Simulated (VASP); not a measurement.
# BN: forms and broadenings of the independent-particle spectrum

BN, Fmm2 (no. 42), 2 atoms in the cell. PBE, independent-particle dielectric function; PAW potentials N, B (PBE set).

## Input

INCAR.step1:
```
PREC = Accurate
ENCUT = 460
ISMEAR = 0
SIGMA = 0.02
EDIFF = 1E-8
LASPH = True
KPAR = 4
LWAVE = False
LCHARG = False
LEPSILON = True
```

INCAR.step2, as INCAR.step1 but for:
```
- LWAVE = False
- LEPSILON = True
+ LWAVE = True
+ NBANDS = 36
```

INCAR.step3:
```
PREC = Accurate
ENCUT = 460
ISMEAR = 0
SIGMA = 0.02
EDIFF = 1E-7
LASPH = True
KPAR = 4
LWAVE = False
LCHARG = False
LOPTICS = True
NBANDS = 36
NEDOS = 2000
CSHIFT = 0.1
ALGO = None
NELM = 1
ISTART = 1
```

INCAR.step4, as INCAR.step3 but for:
```
+ LNABLA = True
```

INCAR.step5, as INCAR.step4 but for:
```
- LNABLA = True
+ LPEAD = True
+ IPEAD = 1
```

INCAR.step6, as INCAR.step5 but for:
```
- IPEAD = 1
+ IPEAD = 2
```

INCAR.step7 changes the same tag again: IPEAD = 4.

INCAR.step8, as INCAR.step7 but for:
```
- CSHIFT = 0.1
- LPEAD = True
- IPEAD = 4
+ CSHIFT = 0.2
```

INCAR.step9, as INCAR.step8 but for:
```
- CSHIFT = 0.2
+ CSHIFT = 0.05
```

INCAR.step10 changes the same tag again: CSHIFT = 0.01.

INCAR.step11, as INCAR.step10 but for:
```
- ISMEAR = 0
- CSHIFT = 0.01
+ ISMEAR = -5
+ CSHIFT = 0.1
```

INCAR.step12, as INCAR.step11 but for:
```
- ISMEAR = -5
- SIGMA = 0.02
+ ISMEAR = 0
+ SIGMA = 0.2
```

INCAR.step13, as INCAR.step12 but for:
```
- SIGMA = 0.2
+ SIGMA = 0.02
+ OMEGAMAX = 12
```

INCAR.step14, as INCAR.step13 but for:
```
- OMEGAMAX = 12
+ OMEGAMAX = 60
```

KPOINTS:
```
k-points
0
Gamma
  8 8 8
```

POSCAR:
```
BN
1.0
    0.0000000000      3.4953158300      2.1660912400
    1.2516321000      0.0000000000      2.1660912400
    1.2516321000      3.4953158300      0.0000000000
N B
1 1
Direct
    0.6666513400      0.6666513400      0.3333486600
    0.0000486500      0.0000486500      0.9999513500
```

Commands (each step's output is kept before the next begins):
```
cat potpaw_PBE.64/N/POTCAR potpaw_PBE.64/B/POTCAR > POTCAR
cp INCAR.step1 INCAR
mpirun -np 4 vasp_std > vasp.out
rm WAVECAR CHG
cp INCAR.step2 INCAR
mpirun -np 4 vasp_std > vasp.out
cp INCAR.step3 INCAR
mpirun -np 4 vasp_std > vasp.out
cp INCAR.step4 INCAR
mpirun -np 4 vasp_std > vasp.out
cp INCAR.step5 INCAR
mpirun -np 4 vasp_std > vasp.out
cp INCAR.step6 INCAR
mpirun -np 4 vasp_std > vasp.out
cp INCAR.step7 INCAR
mpirun -np 4 vasp_std > vasp.out
cp INCAR.step8 INCAR
mpirun -np 4 vasp_std > vasp.out
cp INCAR.step9 INCAR
mpirun -np 4 vasp_std > vasp.out
cp INCAR.step10 INCAR
mpirun -np 4 vasp_std > vasp.out
cp INCAR.step11 INCAR
mpirun -np 4 vasp_std > vasp.out
cp INCAR.step12 INCAR
mpirun -np 4 vasp_std > vasp.out
cp INCAR.step13 INCAR
mpirun -np 4 vasp_std > vasp.out
cp INCAR.step14 INCAR
mpirun -np 4 vasp_std > vasp.out
```

## Result

- Direct gap on the mesh (eV): 4.80
- Gap on the mesh (eV): 3.82
- Bands: 36

One ground state, settings moved in the last step alone:

| Settings | ε at zero frequency | Mean energy of the absorption, weighted by Im ε (eV) | Time (s) |
|---|---|---|---|
| longitudinal form, CSHIFT 0.1 | 4.06 | 11.45 | 4 |
| transversal form (LNABLA) | 3.87 | 11.42 | 4 |
| finite differences (LPEAD), order 1 | 3.85 | 11.70 | 4 |
| finite differences (LPEAD), order 2 | 4.01 | 11.54 | 5 |
| finite differences (LPEAD), order 4 | 4.04 | 11.49 | 6 |
| CSHIFT 0.2 | 4.06 | 11.45 | 4 |
| CSHIFT 0.05 | 4.06 | 11.52 | 4 |
| CSHIFT 0.01 | 4.06 | 11.52 | 3 |
| tetrahedron method | 3.92 | 11.79 | 4 |
| SIGMA 0.2 | 4.06 | 11.45 | 5 |
| OMEGAMAX 12, which cuts the spectrum short | 2.85 | – | 4 |
| OMEGAMAX 60 | 4.06 | 11.45 | 4 |

The mean energy covers the spectrum up to 20 eV.

On the same mesh, density-functional perturbation theory with local fields gives ε = 3.89.

Limits: The 8×8×8 mesh is coarse for a spectrum: peaks stand apart that a denser mesh merges; ε and the spectrum are means over the tensor's diagonal, which can differ by direction here.

VASP 6.6.1 took 95 s on 4 cores (Intel Xeon Platinum 8559C (Emerald Rapids)), a shared host.
